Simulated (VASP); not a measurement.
# ZrAg2 (I4/mmm) in VASP: single point with PBEsol

Aim: the single point of ZrAg2 with PBEsol.

Everything below comes from runs of VASP 6.6.1. Logs are shortened: lines on timing, memory, paths and dates and some standing lists are left out, and cuts for length are marked.

## Step 1: The cell of the first run

The structure is tetragonal, space group I4/mmm (No. 139). Conventional cell: a = 3.512 Å, b = 3.512 Å, c = 8.899 Å, α = 90.00°, β = 90.00°, γ = 90.00°. Zr (site symmetry 4/mmm) has 10 Ag at 2.92 Å and 4 Zr at 3.51 Å within 3.8 Å. Ag (site symmetry 4mm) has 9 Ag at 2.84 to 3.51 Å and 5 Zr at 2.92 Å within 3.7 Å.

## Step 2: Single point, PBEsol

INCAR reads:

```
SYSTEM = ZrAg2
  PREC = Accurate
  ENCUT = 520
  EDIFF = 1E-6
  ISMEAR = -1
  SIGMA = 0.05
  LREAL = .FALSE.
  LASPH = .TRUE.
  NELM = 80
  ALGO = Normal
  ISIF = 2
  LWAVE = .FALSE.
  LCHARG = .TRUE.
  GGA = PS
  LELF = .TRUE.
  LVHAR = .TRUE.
  NBANDS = 24
```

KPOINTS reads:

```
regular mesh
0
G
  14 14 14
  0 0 0
```

POSCAR reads:

```
ZrAg2
1.0
   -1.7560610925      1.7560610925      4.4496727315
    1.7560610925     -1.7560610925      4.4496727315
    1.7560610925      1.7560610925     -4.4496727315
Zr Ag
1 2
Direct
    0.0000000000      0.0000000000      0.0000000000
    0.6722796295      0.6722796295      0.0000000000
    0.3277203705      0.3277203705      0.0000000000
```

Potentials or basis: VASP PAW PBE potentials, release 64 (Zr_sv, Ag).

Run with:

```console
> cat potpaw_PBE.64/Zr_sv/POTCAR potpaw_PBE.64/Ag/POTCAR > POTCAR
> mpirun -np 1 vasp_std > vasp.out
```

OUTCAR:

```text
SYSTEM = ZrAg2
   PREC = Accurate
   ENCUT = 520
   EDIFF = 1E-6
   ISMEAR = -1
   LREAL = .FALSE.
   LASPH = .TRUE.
   NELM = 80
   ISIF = 2
   GGA = PS

 ion  position               nearest neighbor table
   1  0.000  0.000  0.000-   2 2.92   3 2.92   2 2.92   3 2.92   2 2.92   2 2.92   2 2.92   3 2.92
                             3 2.92   3 2.92
   2  0.672  0.672  0.000-   3 2.84   3 2.84   3 2.84   3 2.84   1 2.92   1 2.92   1 2.92   1 2.92
                             1 2.92   3 3.07
   3  0.328  0.328  0.000-   2 2.84   2 2.84   2 2.84   2 2.84   1 2.92   1 2.92   1 2.92   1 2.92
                             1 2.92   2 3.07

  LATTYP: Found a body centered tetragonal cell.
 ALAT       =     3.5121221850
 C/A-ratio  =     2.5338940373

  Lattice vectors:

 A1 = (  -1.7560610925,   1.7560610925,   4.4496727315)
 A2 = (   1.7560610925,  -1.7560610925,   4.4496727315)
 A3 = (   1.7560610925,   1.7560610925,  -4.4496727315)

Analysis of symmetry for initial positions (statically):
=====================================================================
 Subroutine PRICEL returns:
 Original cell was already a primitive cell.

 Routine SETGRP: Setting up the symmetry group for a
 body centered tetragonal supercell.

 Subroutine GETGRP returns: Found 16 space group operations
 (whereof 16 operations were pure point group operations)
 out of a pool of 16 trial point group operations.

The static configuration has the point symmetry D_4h.

Analysis of symmetry for dynamics (positions and initial velocities):
=====================================================================
 Subroutine PRICEL returns:
 Original cell was already a primitive cell.

 Routine SETGRP: Setting up the symmetry group for a
 body centered tetragonal supercell.

 Subroutine GETGRP returns: Found 16 space group operations
 (whereof 16 operations were pure point group operations)
 out of a pool of 16 trial point group operations.

The dynamic configuration has the point symmetry D_4h.

 Subroutine INISYM returns: Found 16 space group operations
 (whereof 16 operations are pure point group operations),
 and found     1 'primitive' translations

----------------------------------------------------------------------------------------

                                     Primitive cell

  volume of cell :      54.8867

  direct lattice vectors                    reciprocal lattice vectors
    -1.756061092  1.756061092  4.449672731     0.000000000  0.284728135  0.112367814
     1.756061092 -1.756061092  4.449672731     0.284728135  0.000000000  0.112367814
     1.756061092  1.756061092 -4.449672731     0.284728135  0.284728135  0.000000000

  length of vectors
     5.095791257  5.095791257  5.095791257     0.306099063  0.306099063  0.402666390

  position of ions in fractional coordinates (direct lattice)
     0.000000000  0.000000000  0.000000000
     0.672279629  0.672279629  0.000000000
     0.327720371  0.327720371  0.000000000

  ion indices of the primitive-cell ions
   primitive index   ion index
                 1           1
                 2           2
                 3           3

----------------------------------------------------------------------------------------

 KPOINTS: regular mesh

Automatic generation of k-mesh.
 Grid dimensions read from file:
 generate k-points for:   14   14   14

 Generating k-lattice:

  Cartesian coordinates                     Fractional coordinates (reciprocal lattice)
     0.000000000  0.020337724  0.008026272     0.071428571  0.000000000 -0.000000000
     0.020337724  0.000000000  0.008026272     0.000000000  0.071428571 -0.000000000
     0.020337724  0.020337724  0.000000000     0.000000000  0.000000000  0.071428571

  Length of vectors
     0.021864219  0.021864219  0.028761885

  Shift w.r.t. Gamma in fractional coordinates (k-lattice)
     0.000000000  0.000000000  0.000000000

 Subroutine IBZKPT returns following result:
 ===========================================

 Found    244 irreducible k-points:

 Following reciprocal coordinates:
            Coordinates               Weight
  0.000000  0.000000  0.000000      1.000000
  0.071429  0.000000  0.000000      8.000000
  0.142857  0.000000  0.000000      8.000000
  0.214286 -0.000000  0.000000      8.000000
  0.285714  0.000000 -0.000000      8.000000
  0.357143  0.000000 -0.000000      8.000000
[... 16 lines left out ...]
  0.214286  0.142857  0.000000     16.000000
  0.285714  0.142857 -0.000000     16.000000
 [... further k-points ...]
   k-points           NKPTS =    244   k-points in BZ     NKDIM =    244   number of bands    NBANDS=     24
   number of dos      NEDOS =    301   number of ions     NIONS =      3
   total plane-waves  NPLWV =  64000
   dimension x,y,z NGX =    40 NGY =   40 NGZ =   40
   dimension x,y,z NGXF=    80 NGYF=   80 NGZF=   80
   ions per type =               1   2
   NGX,Y,Z   is equivalent  to a cutoff of  13.05, 13.05, 13.05 a.u.
   NGXF,Y,Z  is equivalent  to a cutoff of  26.10, 26.10, 26.10 a.u.
 SYSTEM =  ZrAg2
   PREC   = accura    normal or accurate (medium, high low for compatibility)
   ISTART =      0    job   : 0-new  1-cont  2-samecut
   ICHARG =      2    charge: 1-file 2-atom 10-const
   ISPIN  =      1    spin polarized calculation?
   LNONCOLLINEAR =      F non collinear calculations
   LSORBIT =      F    spin-orbit coupling
   LASPH  =      T    aspherical Exc in radial PAW
   ENCUT  =  520.0 eV  38.22 Ry    6.18 a.u.   9.47  9.47  9.47*2*pi/ulx,y,z
   NELM   =     80;   NELMIN=  2; NELMDL= -5     # of ELM steps
   EDIFF  = 0.1E-05   stopping-criterion for ELM
   LREAL  =      F    real-space projection
   EDIFFG = 0.1E-04   stopping-criterion for IOM
   NSW    =      0    number of steps for IOM
   IBRION =     -1    ionic relax: 0-MD 1-quasi-New 2-CG
   NFREE  =      0    steps in history (QN), initial steepest desc. (CG)
   ISIF   =      2    stress and relaxation
   ISYM   =      2    0-nonsym 1-usesym 2-fastsym
   POTIM  = 0.5000    time-step for ionic-motion
   TEBEG  =    0.0;   TEEND  =   0.0 temperature during run
   PSTRESS=    0.0 pullay stress
   NELECT =      34.0000    total number of electrons
   NUPDOWN=      -1.0000    fix difference up-down
   EMIN   =  10.00;   EMAX   =-10.00  energy-range for DOS
   EFERMI =   0.00;   METHOD = LEGACY
   ISMEAR =    -1;   SIGMA  =   0.05  broadening in eV -4-tet -1-fermi 0-gaus
   EFERMI_NEDOS =   21; number of points for ismear=-14 and -15
   IALGO  =     38    algorithm
   IMIX   =      4    mixing-type and parameters
     AMIX     =   0.40;   BMIX     =  1.00
     AMIX_MAG =   1.60;   BMIX_MAG =  1.00
  volume/ion in A,a.u.               =      18.30       123.46
  Fermi-wavevector in a.u.,A,eV,Ry     =   1.395550  2.637207 26.498156  1.947560
  Thomas-Fermi vector in A             =   2.518991
   LORBIT       =      0    0 simple, 1 ext, 2 COOP (PROOUT), +10 PAW based schemes
   GGA     = PS    functional components
   LHFCALC =     F    Hartree Fock is set to
   AEXX    =    0.0000 exact exchange contribution
   IVDW    =     0    specifies the selected vdW correction
   LEPSILON=     F    determine dielectric tensor
   LRPA    =     F    only Hartree local field effects (RPA)
 non-spin polarized calculation
  energy-cutoff  :      520.00
  volume of cell :       54.89
 maximum number of plane-waves:      1517
 NGX is ok and might be reduce to    40
   NGX = 19   NGY = 19   NGZ = 19

 number of electron      33.9999999 magnetization

 Free energy of the ion-electron system (eV)
  ---------------------------------------------------
  ext. energy  EPLUGINS =         0.00000000
  ---------------------------------------------------
  free energy    TOTEN  =       -15.99344168 eV

  energy without entropy =      -15.98122570  energy(sigma->0) =      -15.98733369

 E-fermi :   9.5211     XC(G=0): -12.1873

 val. band max:        9.5193122888   @ k =  -0.2143   0.2857   0.1429
 cond. band min:       9.5301479810   @ k =  -0.0714   0.0714   0.0714
 fundamental gap:      0.0108356922
 Fermi energy:         9.5211006277

 k-point     1 :       0.0000    0.0000    0.0000
  band No.  band energies     occupation
      1     -39.8305      2.00000
      2     -18.0018      2.00000
      3     -17.7321      2.00000
      4     -17.7321      2.00000
      5       1.7719      2.00000
      6       3.2193      2.00000
[... 16 lines left out ...]
     23      19.2357      0.00000
     24      19.2357      0.00000

 k-point     2 :       0.0714    0.0000    0.0000
  band No.  band energies     occupation
      1     -39.8297      2.00000
      2     -18.0008      2.00000
      3     -17.7434      2.00000
      4     -17.7311      2.00000
      5       1.8632      2.00000
      6       3.2306      2.00000
[... 16 lines left out ...]
     23      18.2049      0.00000
     24      18.9278      0.00000

 k-point     3 :       0.1429    0.0000    0.0000
  band No.  band energies     occupation
      1     -39.8276      2.00000
      2     -17.9979      2.00000
      3     -17.7752      2.00000
      4     -17.7285      2.00000
      5       2.1289      2.00000
      6       3.2492      2.00000
[... 16 lines left out ...]
     23      16.8523      0.00000
     24      18.2329      0.00000

 k-point     4 :       0.2143   -0.0000    0.0000
  band No.  band energies     occupation
      1     -39.8244      2.00000
      2     -17.9936      2.00000
      3     -17.8207      2.00000
      4     -17.7247      2.00000
      5       2.5394      2.00000
      6       3.2391      2.00000
[... 16 lines left out ...]
     23      16.7587      0.00000
     24      17.7620      0.00000

 k-point     5 :       0.2857    0.0000   -0.0000
  band No.  band energies     occupation
      1     -39.8210      2.00000
      2     -17.9889      2.00000
      3     -17.8706      2.00000
      4     -17.7205      2.00000
      5       3.0082      2.00000
      6       3.1599      2.00000
[... 451 lines left out ...]
 k-point    22 :       0.1429    0.1429    0.0000
  band No.  band energies     occupation
      1     -39.8246      2.00000
      2     -17.9950      2.00000
      3     -17.7727      2.00000
      4     -17.7696      2.00000
      5       2.5292      2.00000
      6       3.3183      2.00000
[... 16 lines left out ...]
     23      16.7484      0.00000
     24      16.9455      0.00000

 k-point    23 :       0.2143    0.1429    0.0000
  band No.  band energies     occupation
      1     -39.8215      2.00000
      2     -17.9911      2.00000
      3     -17.8163      2.00000
      4     -17.7669      2.00000
      5       2.9036      2.00000
      6       3.3172      2.00000
[... 16 lines left out ...]
     23      16.5478      0.00000
     24      17.5613      0.00000

 k-point    24 :       0.2857    0.1429   -0.0000
  band No.  band energies     occupation
      1     -39.8181      2.00000
      2     -17.9864      2.00000
      3     -17.8658      2.00000
      4     -17.7623      2.00000
      5       3.1659      2.00000
      6       3.2795      2.00000
[... 16 lines left out ...]
     23      16.7016      0.00000
     24      17.7604      0.00000

 [... further k-points ...]
[... 5 lines left out ...]
  --------------------------------------------------------------------------------------
  -------------------------------------------------------------------------------------
  Total       -0.0422271     -0.0422271     -0.0212500      0.0000000      0.0000000     -0.0000000
  in kB       -1.2326342     -1.2326342     -0.6202998      0.0000000      0.0000000     -0.0000000
  external PRESSURE =      -1.0285227 kB  Pullay stress =       0.0000000 kB

 VOLUME and BASIS-vectors are now :
 -----------------------------------------------------------------------------
  energy-cutoff  :      520.00
  volume of cell :       54.89
      direct lattice vectors                 reciprocal lattice vectors
    -1.756061092  1.756061092  4.449672731     0.000000000  0.284728135  0.112367814
     1.756061092 -1.756061092  4.449672731     0.284728135  0.000000000  0.112367814
     1.756061092  1.756061092 -4.449672731     0.284728135  0.284728135  0.000000000

 POSITION                                       TOTAL-FORCE (eV/Angst)
 -----------------------------------------------------------------------------------
      0.00000      0.00000      0.00000         0.000000      0.000000     -0.000000
      0.00000      0.00000      5.98285        -0.000000     -0.000000      0.003598
      0.00000      0.00000      2.91650         0.000000      0.000000     -0.003598
 -----------------------------------------------------------------------------------
    total drift:                               -0.000000      0.000000     -0.000000

  FREE ENERGIE OF THE ION-ELECTRON SYSTEM (eV)
  ---------------------------------------------------
  free  energy   TOTEN  =       -15.9934416759 eV

  energy  without entropy=      -15.9812256967  energy(sigma->0) =      -15.98733369
```

It took 15 min on 1 thread of AMD EPYC, shared host; peak memory 0.43 GiB.

What came out:

```
Free energy            : -15.9934 eV
Pressure               : -0.1 GPa
Largest force          : 0.004 eV/Å
Band gap on the k mesh : zero (bands 17 and 18 overlap by 0.17 eV)
```

Forces in eV/Å, atoms in the order of the input:
```
Zr   0.000  0.000  0.000
Ag   0.000  0.000  0.004
Ag   0.000  0.000 -0.004
```

Caveat: the PAW data sets were made with another functional, which shifts forces and pressure a little.
